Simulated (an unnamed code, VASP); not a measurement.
# Cross-check of B26P27 (V_B) between VASP and the unnamed code

Wanted: the spread between two codes on one cell, functional and k mesh. Of the first pair: The structure shown is the start of the unnamed-code relaxation below; VASP solves that cell, so the two are compared at the walk's first step.

Main program and level: unnamed code; plane waves, with VASP 6.6.1 beside it; r2SCAN.

## 1. Starting point

The cell holds 53 atoms: 26 B and 27 P. Its edges and angles: a = 9.479 Å, b = 9.479 Å, c = 9.479 Å, α = 60.0°, β = 60.0°, γ = 60.0°. It derives from BP (BP (F-43m)). Nearest the centre at fractional (0.667, 0.333, 0.667): P37 at 1.89 Å, P40 at 1.92 Å, P38 at 1.94 Å, P46 at 1.98 Å, B25 at 3.14 Å, B18 at 3.14 Å, B23 at 3.15 Å, B3 at 3.15 Å. The cell carries charge −1.

As a file:

```
B P
1.0
     0.00000    6.70249    6.70249
     6.70249    0.00000    6.70249
     6.70249    6.70249    0.00000
B P
26 27
Direct
  0.99454 0.00119 0.00490
  0.00482 0.99995 0.32770
  0.99556 0.99769 0.66808
  0.99699 0.32913 0.00482
  0.00114 0.33262 0.32793
  0.00563 0.33359 0.66191
  0.99918 0.66809 0.00484
  0.00207 0.67055 0.32731
  0.99571 0.67126 0.66368
  0.33107 0.99774 0.00646
  0.33360 0.99422 0.33796
  0.33248 0.99876 0.67277
  0.32934 0.32995 0.00441
  0.33920 0.33305 0.32888
  0.32839 0.33621 0.67093
  0.33582 0.66057 0.00012
  0.33100 0.66427 0.33978
  0.33702 0.66568 0.66099
  0.66055 0.00357 0.00234
  0.66413 0.99565 0.33860
  0.66558 0.99603 0.66560
  0.66064 0.33315 0.00300
  0.66591 0.32768 0.33765
  0.66370 0.67040 0.00366
  0.67066 0.66089 0.33267
  0.66428 0.67302 0.66562
  0.24961 0.24727 0.25621
  0.25621 0.24897 0.58189
  0.25175 0.24586 0.92190
  0.24729 0.58970 0.24889
  0.24639 0.58786 0.58616
  0.25096 0.57750 0.92121
  0.25133 0.91223 0.25539
  0.25201 0.92165 0.58089
  0.25490 0.91892 0.91380
  0.58696 0.25323 0.24451
  0.58396 0.25202 0.58690
  0.58330 0.24426 0.91781
  0.58591 0.58190 0.24462
  0.58041 0.58171 0.58974
  0.58888 0.58377 0.91553
  0.57718 0.92050 0.25159
  0.57740 0.91762 0.58394
  0.58368 0.92004 0.91049
  0.92101 0.24412 0.25007
  0.92215 0.24569 0.58453
  0.91518 0.24472 0.92120
  0.91158 0.58813 0.25198
  0.91421 0.58574 0.58804
  0.91712 0.58135 0.91241
  0.91269 0.91906 0.25485
  0.91403 0.91210 0.58595
  0.91360 0.91893 0.91255
```

## 2. The unnamed code: relaxation, r2SCAN

The unnamed code runs on its PAW soft_1 files.

The two programs are compared at the cell with which this relaxation starts, whose forces are those of its first step.

Contents of input.yaml:

```yaml
crystal:
  lattice:
    - [0.0, 2.23416263, 2.23416263]
    - [2.23416263, 0.0, 2.23416263]
    - [2.23416263, 2.23416263, 0.0]
  atoms:
    - { symbol: B, position: [0.0, 0.0, 0.0] }
    - { symbol: P, position: [0.75, 0.75, 0.75] }
  supercell: [3, 3, 3]
  defects: [{ vacancy: 46 }]
total_charge: -1
basis:
  ecutwfc: 500
  xc_grid: 2
hamiltonian:
  xc: r2scan
  pseudopotentials: { kind: paw, paw: { folder: soft_1 } }
kpoints:
  mp_grid: { grid: [2, 2, 2], shift: [0.5, 0.5, 0.5] }
magnetization:
  spin_polarized: true
  initial_magnetization: 2
  spin_locking: { lock_magnetization: hard }
scf:
  occupations: { method: fixed }
  max_iter: 80
output:
  forces: true
  charged_corrections: { epsilon: 9.31, static_epsilon: 9.42 }
relax:
  f_tol: 0.02
  max_steps: 80
  random_displacement: { amplitude: 0.05, seed: 8804 }
checkpoint:
  write: "../qm1_M2.relax.run"
  compress: false
  write_wavefunctions: true
  write_every: 100000
```

Run with:

```
> dft run input.yaml --threads 8 --pin off --max-ram 15073MiB --backend cpu --events-out ev --progress --plain --runs-dir out
```

Numbers of over 12 decimals in the logs are rounded to 6 here.

The program printed:

```text
Warning: This run holds its total moment fixed (magnetization.spin_locking.lock_magnetization: hard) and mixes its density by anderson or broyden (scf.mixing.algorithm, typed or taken by auto). Slabs with a fixed moment have converged under broyden above another state at the same moment, at the default mixing steps and at smaller ones, and under scf.lower_state_search: standard, light or off a state that such a mixer [...]
Engine: dft, x86_64-unknown-linux-gnu
Pseudopotentials: kind: paw
Pseudopotential: B, paw, valence charge 3, recommended cutoff 500 eV (meta_gga), soft_1/B.paw
Pseudopotential: P, paw, valence charge 5, recommended cutoff 500 eV (meta_gga), soft_1/P.paw
Functional definition: r2SCAN
  parameter k0 = 0.174
  parameter k1 = 0.065
  parameter a1 = 4.9479
  exchange = r2scan_x(k0 = k0, k1 = k1, a1 = a1)
  correlation = r2scan_c
Crystal: 53 atoms, lattice volume = 602.196 Å³
Basis set: ecut = 500 eV, 15353 PW (Γ), exchange–correlation on 144×144×144 points (8 copies of the dense FFT grid, shifted against one another)
Bands: 161, of which v1, the nominal top of the filled ones, is band 107 counted from 1 (106 counted from 0)
Symmetry: 1 space group operations
k-points: 4 of 8 (time reversal used)
Non-local potential: B, projectors of the file, l = 0: 2, l = 1: 2, l = 2: 1
Non-local potential: P, projectors of the file, l = 0: 2, l = 1: 2, l = 2: 1
PAW form: soft (Blöchl's): semilocal exchange-correlation on the pseudo side does not see the compensation charge
PAW frozen core: B, regenerated for the run's functional (the file was generated under x = pbe(κ = 0.804, μ = 0.219515), c = pbe(β = 0.066725))
PAW frozen core: P, regenerated for the run's functional (the file was generated under x = pbe(κ = 0.804, μ = 0.219515), c = pbe(β = 0.066725))
PAW one-centre angular grid: B, 302 points (default); XC on 223 of its mesh's 2233 points in the sphere
PAW one-centre angular grid: P, 302 points (default); XC on 160 Gauss nodes
Initial density: superposition of atomic densities (chi_scale 0.1, normalization cell)
Starting moments: Σ|m| = 2 μB on 53 of 53 sites
Initial wavefunctions: pseudopotential atomic-orbital guess
Functional: x = r2scan, c = r2scan; τ floored in thin density (d = 2e-4 eV/Å³)
SCF iter   1: F=—  HF=-24588.124344 eV  |F-HF|=—  |Δ(HF+E_count)|=         —  Δρ=4.51e-2 (↑4.48e-2 ↓4.51e-2)  dr2=5.20e1  dr2_τ=1.59e0  dr2_m=1.13e-1  M=2.000 μB ∫|m|=2.003 μB  β_m=1.20  ethr=3.10e-3  ⟨swp⟩=5.9  Hψ=4627  notcnv=0  defer=392
preconditioner: auto → Resta (q_TF=auto, 2.296 Å⁻¹)  ε∞=4.5  [insulator: Δε(μ)=0.207 eV  Ē_g=11.898 eV  n_scr=112 (ndim 8)  ℏωp=22.1 eV  f_vac=0.000  ε∞_Penn≈4.5]
spin=Collinear: Resta preconditioning applied to the charge; magnetization (m = ρ↑ − ρ↓) channel mixes plain (no charge-response kernel on spin).
SCF iter   2: F=—  HF=-24581.498547 eV  |F-HF|=—  |Δ(HF+E_count)|=    6.63e0  Δρ=3.09e-2 (↑3.09e-2 ↓3.09e-2)  dr2=2.34e1  dr2_τ=5.11e-2  dr2_m=1.78e-3  M=2.000 μB ∫|m|=2.064 μB  β_m=1.20  ethr=3.10e-3  ⟨swp⟩=2.0  Hψ=2214  notcnv=0  defer=404  κ⁻¹=1.0e0(r=1)
SCF iter   3: F=—  HF=-24577.747489 eV  |F-HF|=—  |Δ(HF+E_count)|=    3.75e0  Δρ=1.09e-2 (↑1.07e-2 ↓1.09e-2)  dr2=2.58e0  dr2_τ=1.07e-2  dr2_m=2.17e-3  M=2.000 μB ∫|m|=2.114 μB  β_m=1.20  ethr=3.10e-3  ⟨swp⟩=2.2  Hψ=1825  notcnv=0  defer=406  κ⁻¹=6.8e-2(r=2)
SCF iter   4: F=—  HF=-24577.655810 eV  |F-HF|=—  |Δ(HF+E_count)|=   9.17e-2  Δρ=5.31e-3 (↑5.28e-3 ↓5.31e-3)  dr2=6.99e-1  dr2_τ=2.18e-3  dr2_m=2.54e-4  M=2.000 μB ∫|m|=2.091 μB  β_m=1.20  ethr=1.20e-3  ⟨swp⟩=3.0  Hψ=1998  notcnv=0  defer=413  κ⁻¹=6.4e-3(r=3)
SCF iter   5: F=—  HF=-24577.625327 eV  |F-HF|=—  |Δ(HF+E_count)|=   3.05e-2  Δρ=1.03e-3 (↑9.72e-4 ↓1.03e-3)  dr2=1.50e-2  dr2_τ=4.22e-4  dr2_m=6.43e-4  M=2.000 μB ∫|m|=2.070 μB  β_m=1.20  ethr=3.27e-4  ⟨swp⟩=3.0  Hψ=1840  notcnv=0  defer=415  κ⁻¹=2.6e-4(r=4)
SCF iter   6: F=—  HF=-24577.631267 eV  |F-HF|=—  |Δ(HF+E_count)|=   5.94e-3  Δρ=7.20e-4 (↑7.19e-4 ↓7.20e-4)  dr2=6.97e-3  dr2_τ=2.01e-4  dr2_m=1.56e-5  M=2.000 μB ∫|m|=2.078 μB  β_m=1.20  ethr=6.99e-6  ⟨swp⟩=3.4  Hψ=1671  notcnv=0  defer=416  κ⁻¹=1.0e-4(r=5)
SCF iter   7: F=—  HF=-24577.634141 eV  |F-HF|=—  |Δ(HF+E_count)|=   2.87e-3  Δρ=2.81e-4 (↑2.81e-4 ↓2.81e-4)  dr2=8.36e-4  dr2_τ=2.41e-5  dr2_m=2.91e-5  M=2.000 μB ∫|m|=2.079 μB  β_m=1.20  ethr=3.26e-6  ⟨swp⟩=2.8  Hψ=2229  notcnv=0  defer=416  κ⁻¹=2.5e-5(r=6)
[...]
k-point 2 ↑: bands = [... 103 lower, 8.3864, 8.7893, 9.0510, 9.8231, 10.0057, 11.3892, 12.2915, 12.3925, ... 50 higher]
  k-point 3 ↓: bands = [... 103 lower, 8.5753, 8.8704, 9.5624, 10.4164, 10.6094, 11.4281, 12.3268, 12.4220, ... 50 higher]
--- Relaxed structure (5 steps of the walk, 5 accepted, 0 SCFs on fresh bases) ---
  F+E_penalty+E_count = -24579.12799558 eV   max|allowed force component| = 6.355e-3 eV/Å
  atoms:
    - { symbol: B, position: [-0.000666967, -0.000289612, 0.000783768] }
    - { symbol: P, position: [0.249364, 0.249722, 0.250861] }
    - { symbol: B, position: [-0.000625373, -0.000281803, 0.334557] }
    - { symbol: P, position: [0.249248, 0.249830, 0.584655] }
    - { symbol: B, position: [-0.00131363, 0.00144305, 0.667148] }
    - { symbol: P, position: [0.249981, 0.249989, 0.917169] }
    - { symbol: B, position: [-0.000326727, 0.332328, 0.00110885] }
    - { symbol: P, position: [0.249567, 0.582759, 0.251020] }
    - { symbol: B, position: [-0.00135673, 0.332301, 0.336339] }
    - { symbol: P, position: [0.249959, 0.582359, 0.584801] }
    - { symbol: B, position: [-0.00126094, 0.332182, 0.667025] }
    - { symbol: P, position: [0.249964, 0.582360, 0.917179] }
    - { symbol: B, position: [-0.000332772, 0.666294, 0.00112902] }
    - { symbol: P, position: [0.249610, 0.916240, 0.251064] }
    - { symbol: B, position: [-0.00067589, 0.665951, 0.334544] }
    - { symbol: P, position: [0.249402, 0.916011, 0.584538] }
    - { symbol: B, position: [-0.000349507, 0.666277, 0.667152] }
    - { symbol: P, position: [0.249576, 0.916201, 0.917580] }
    - { symbol: B, position: [0.333097, -0.000261286, 0.000828583] }
    - { symbol: P, position: [0.583202, 0.249819, 0.250697] }
    - { symbol: B, position: [0.333030, -0.000345917, 0.334471] }
    - { symbol: P, position: [0.584418, 0.251014, 0.585775] }
    - { symbol: B, position: [0.333074, -0.000302726, 0.667397] }
    - { symbol: P, position: [0.584675, 0.251312, 0.912145] }
    - { symbol: B, position: [0.334825, 0.332332, 0.000131552] }
    - { symbol: P, position: [0.583351, 0.582349, 0.251408] }
    - { symbol: B, position: [0.333062, 0.332575, 0.334523] }
    - { symbol: P, position: [0.584674, 0.577279, 0.586128] }
    - { symbol: B, position: [0.334940, 0.332268, 0.667073] }
    - { symbol: P, position: [0.583342, 0.582262, 0.917088] }
    - { symbol: B, position: [0.333084, 0.665959, 0.000775678] }
    - { symbol: P, position: [0.583098, 0.916006, 0.250836] }
    - { symbol: B, position: [0.333094, 0.666006, 0.334552] }
    - { symbol: P, position: [0.583205, 0.915864, 0.584646] }
    - { symbol: B, position: [0.334843, 0.665287, 0.667144] }
    - { symbol: P, position: [0.583352, 0.916606, 0.917169] }
    - { symbol: B, position: [0.665697, 0.00147554, 0.000105821] }
    - { symbol: P, position: [0.915734, 0.249971, 0.251417] }
    - { symbol: B, position: [0.665955, -0.000322091, 0.334516] }
    - { symbol: P, position: [0.910638, 0.251274, 0.586168] }
    - { symbol: B, position: [0.665633, 0.00154928, 0.667070] }
    - { symbol: P, position: [0.915647, 0.249969, 0.917091] }
    - { symbol: B, position: [0.665578, 0.332193, 0.000216197] }
    - { symbol: P, position: [0.915727, 0.582341, 0.251430] }
    - { symbol: B, position: [0.665637, 0.332248, 0.336344] }
    - { symbol: P, position: [0.915625, 0.582249, 0.584804] }
    - { symbol: P, position: [0.916158, 0.582796, 0.917618] }
    - { symbol: B, position: [0.665693, 0.666298, 0.00109909] }
    - { symbol: P, position: [0.916133, 0.916193, 0.251022] }
    - { symbol: B, position: [0.665694, 0.665275, 0.336296] }
    - { symbol: P, position: [0.915729, 0.916582, 0.584807] }
    - { symbol: B, position: [0.665561, 0.665362, 0.667021] }
    - { symbol: P, position: [0.915733, 0.916591, 0.917182] }
```

Run time: 2.4 min. Hardware: 8 threads of Intel Xeon Platinum 8375C at 2.90GHz (Ice Lake), shared host; peak memory 5.2 GiB.

## 3. VASP: single point, r2SCAN, start cell, pair 1

The same cell, functional and mesh now go to VASP, with its own data sets.

Lines of VASP's logs that name or quote its potential files are left out.

Contents of INCAR:

```
SYSTEM = B26P27
PREC = Accurate
ENCUT = 460
EDIFF = 1E-06
NELM = 200
ISMEAR = 0
SIGMA = 0.01
LREAL = Auto
ALGO = Normal
METAGGA = R2SCAN
LASPH = .TRUE.
NELECT = 214
NBANDS = 144
ISPIN = 2
MAGMOM = 0 0 0.02 0 0.02 0.02 0 0 0 0 -0 -0 0.02 -0 0.02 0 0 0.02 0.02 -0 0.02 0.02 0.02 0 0.02 0.02 0.02 0.02 0 0 0 0 0 0.02 0 0.02 0.12 0.12 0 0.12 0 0.02 0.02 0 0 0.12 0 0 0 0 0 0 0
LORBIT = 11
LWAVE = .FALSE.
LCHARG = .FALSE.
ISIF = 2
ISYM = 0
NUPDOWN = 2
GGA_COMPAT = .FALSE.
LMIXTAU = .TRUE.
KPAR = 4
```

Contents of POSCAR:

```
B26P27
1.0
    0.0000000000      6.7024878823      6.7024878823
    6.7024878823      0.0000000000      6.7024878823
    6.7024878823      6.7024878823      0.0000000000
B P
26 27
Direct
    0.9945392665      0.0011890361      0.0049010905
    0.0048187331      0.9999493472      0.3277042105
    0.9955589625      0.9976854863      0.6680758069
    0.9969903713      0.3291313671      0.0048167189
    0.0011409196      0.3326232049      0.3279337522
    0.0056298498      0.3335934416      0.6619131698
    0.9991770220      0.6680880411      0.0048376067
    0.0020673667      0.6705510818      0.3273098793
    0.9957091306      0.6712564915      0.6636775147
    0.3310737056      0.9977380787      0.0064563339
    0.3335989619      0.9942216979      0.3379600291
    0.3324823616      0.9987555367      0.6727731671
    0.3293399464      0.3299500184      0.0044120930
    0.3392041194      0.3330520755      0.3288827281
    0.3283924624      0.3362092613      0.6709267632
    0.3358185109      0.6605653867      0.0001183889
    0.3309984351      0.6642679671      0.3397769664
    0.3370237350      0.6656824419      0.6609892592
    0.6605531525      0.0035712858      0.0023409964
    0.6641348076      0.9956542256      0.3386028501
    0.6655791220      0.9960258041      0.6656015018
    0.6606399859      0.3331514416      0.0029983642
    0.6659057172      0.3276760866      0.3376538742
    0.6637029530      0.6703956917      0.0036589398
    0.6706605187      0.6608947420      0.3326727387
    0.6642828123      0.6730183746      0.6656185850
    0.2496094778      0.2472660196      0.2562067295
    0.2562103103      0.2489665822      0.5818883329
    0.2517481612      0.2458584079      0.9218993169
    0.2472900405      0.5897028938      0.2488906402
    0.2463879874      0.5878646212      0.5861637602
    0.2509603940      0.5775007830      0.9212052462
    0.2513283171      0.9122296239      0.2553862133
    0.2520115709      0.9216535126      0.5808936276
    0.2548984094      0.9189200500      0.9137989665
    0.5869614491      0.2532343258      0.2445096550
    0.5839582359      0.2520150770      0.5868977414
    0.5832958699      0.2442637016      0.9178104620
    0.5859113167      0.5818968372      0.2446183460
    0.5804110456      0.5817065347      0.5897380300
    0.5888758875      0.5837721110      0.9155266832
    0.5771786638      0.9205026713      0.2515879222
    0.5773980599      0.9176238149      0.5839360800
    0.5836791604      0.9200412755      0.9104924331
    0.9210084536      0.2441154730      0.2500705752
    0.9221458671      0.2456869045      0.5845316797
    0.9151760671      0.2447211437      0.9212024861
    0.9115813571      0.5881316116      0.2519771807
    0.9142104555      0.5857375006      0.5880409736
    0.9171197484      0.5813502491      0.9124146298
    0.9126912435      0.9190566411      0.2548471597
    0.9140291049      0.9121029545      0.5859498844
    0.9136004581      0.9189296733      0.9125512955
```

Contents of KPOINTS:

```
Points of the shifted mesh
8
Reciprocal
 0.2500000000  0.2500000000  0.2500000000 1
 0.2500000000  0.2500000000  0.7500000000 1
 0.2500000000  0.7500000000  0.2500000000 1
 0.2500000000  0.7500000000  0.7500000000 1
 0.7500000000  0.2500000000  0.2500000000 1
 0.7500000000  0.2500000000  0.7500000000 1
 0.7500000000  0.7500000000  0.2500000000 1
 0.7500000000  0.7500000000  0.7500000000 1
```

Potentials, in the order of the species: B and P (PBE family, release 64).

Run with:

```
> mpirun -np 8 vasp_std
```

The program printed:

```text
[banner, memory and clock lines left out]
running    8 mpi-ranks, on    1 nodes
[...]
|                                                                             |
|           W    W    AA    RRRRR   N    N  II  N    N   GGGG   !!!           |
|           W    W   A  A   R    R  NN   N  II  NN   N  G    G  !!!           |
|           W    W  A    A  R    R  N N  N  II  N N  N  G       !!!           |
|           W WW W  AAAAAA  RRRRR   N  N N  II  N  N N  G  GGG   !            |
|           WW  WW  A    A  R   R   N   NN  II  N   NN  G    G                |
|           W    W  A    A  R    R  N    N  II  N    N   GGGG   !!!           |
|                                                                             |
|     For optimal performance we recommend to set                             |
|       NCORE = 2 up to number-of-cores-per-socket                            |
|     NCORE specifies how many cores store one orbital (NPAR=cpu/NCORE).      |
|     This setting can greatly improve the performance of VASP for DFT.       |
[...]
DAV:   5    -0.497595410240E+03   -0.36409E-01   -0.36301E-01  5688   0.123E+00BRMIX: very serious problems
 the old and the new charge density differ
 old charge density:   213.00000 new  214.00000
BRMIX: very serious problems
 the old and the new charge density differ
 old charge density:   213.00000 new  214.00000
BRMIX: very serious problems
 the old and the new charge density differ
 old charge density:   213.00000 new  214.00000
BRMIX: very serious problems
 the old and the new charge density differ
 old charge density:   213.00000 new  214.00000
    0.435E+01
DAV:   6    -0.466115235121E+03    0.31480E+02   -0.32490E+01  5088   0.126E+01    0.264E+01
DAV:   7    -0.438025696395E+03    0.28090E+02   -0.70835E+00  5656   0.634E+00    0.603E+00
DAV:   8    -0.444041236499E+03   -0.60155E+01   -0.10080E+01  4992   0.797E+00    0.302E+00
DAV:   9    -0.445398788533E+03   -0.13576E+01   -0.88258E-01  5408   0.273E+00    0.150E+00
[...]
DAV:  18    -0.445575506739E+03    0.12259E-05   -0.82038E-07  2944   0.316E-03    0.422E-03
DAV:  19    -0.445575512413E+03   -0.56740E-05   -0.27210E-06  3520   0.524E-03    0.228E-03
DAV:  20    -0.445575512834E+03   -0.42130E-06   -0.23104E-07  2704   0.135E-03
   1 F= -.44557551E+03 E0= -.44557551E+03  d E =-.545835E-17  mag=     2.0000
```

From OUTCAR (step 3):

```text
  FREE ENERGIE OF THE ION-ELECTRON SYSTEM (eV)
  ---------------------------------------------------
  free  energy   TOTEN  =      -445.5755128341 eV

  energy  without entropy=     -445.5755128341  energy(sigma->0) =     -445.57551283

 magnetization (x)
# of ion       s       p       d       tot
------------------------------------------
    1       -0.000   0.000   0.000  -0.000
    2       -0.000  -0.000   0.000  -0.000
    3        0.001   0.017   0.000   0.018
    4        0.000   0.003   0.000   0.003
    5        0.001   0.019   0.000   0.021
    6        0.002   0.014   0.000   0.015
    7        0.000   0.002   0.000   0.003
    8       -0.000  -0.000   0.000  -0.000
    9        0.000   0.002   0.000   0.002
   10       -0.000  -0.000   0.000  -0.000
   11       -0.001  -0.001   0.000  -0.002
   12       -0.000  -0.001   0.000  -0.001
   13        0.002   0.021   0.000   0.023
[...]
--------------------------------------------------
tot          0.139   1.050   0.000   1.189

[... 1 further part left out ...]
```

The cell is charged against a uniform background.

The run ends at a pressure of 11.12 GPa, with forces up to 2.3 eV/Å.

## 4. Differences

Known differences besides the potentials themselves: VASP starts from the moments at which the unnamed code ended; VASP keeps PBE cores, the unnamed code makes them for the functional; fixed occupations in the unnamed code, narrow Gaussian smearing in VASP; the cutoff is 500 eV in the unnamed code and 460 eV in VASP (PREC = Accurate, projectors in real space). Total energies have different zeros and are not compared.

Forces on 10 of the 53 atoms, those with the largest forces and the largest differences (eV/Å; atoms numbered as in POSCAR):

```csv
atom,"unnamed code x, y, z","VASP x, y, z"
B18,"1.624, 0.510, -0.095","1.613, 0.518, -0.095"
B25,"1.536, -0.666, -0.603","1.530, -0.657, -0.603"
P34,"0.181, 0.494, -1.908","0.179, 0.496, -1.896"
P35,"0.650, 0.230, -2.191","0.644, 0.229, -2.189"
P37,"-0.074, 0.006, -0.254","-0.108, -0.025, -0.279"
P38,"0.965, -0.975, 0.805","0.983, -0.945, 0.775"
P39,"1.098, 1.174, -0.823","1.102, 1.166, -0.811"
P40,"-1.205, 0.058, 0.575","-1.173, 0.025, 0.598"
P42,"-1.371, 1.123, -0.121","-1.362, 1.120, -0.115"
P49,"-1.595, -0.972, 0.016","-1.594, -0.972, 0.022"
```

The forces differ by 8.8 meV/Å r.m.s., which is 1.2 % of the r.m.s. force of 0.739 eV/Å (both taken over all components). Moments aren't recorded for both runs of this pair, so they may hold unlike magnetic states. The cell carries a charge of -1 e against a uniform background, so its pressure also hangs on how the neutralising background is counted, and in a defect's cell a gap may be the spacing between its levels.

## 5. The unnamed code: relaxation, r2SCAN

This run makes the geometry at which the two programs are then compared.

The structure compared here is the end of the unnamed-code relaxation.

This is the run of step 2 again, met here at its other cell.

(Part 1 of 2 ends here.)

[Lines on the potential files, build, host, timing and source positions are cut from VASP's logs without a mark.]

[Logs are printed without paths, hosts, clocks, repeated set-up lines and the standing remarks that a program may print on its own settings, such as how far it seeks lower states.]

[Hosts, paths, dates, database ids (printed as entryN), source tags and the programs' standing remarks are cut or masked in the printed files.]

[VASP runs that did not converge can be left out without a line of their own.]
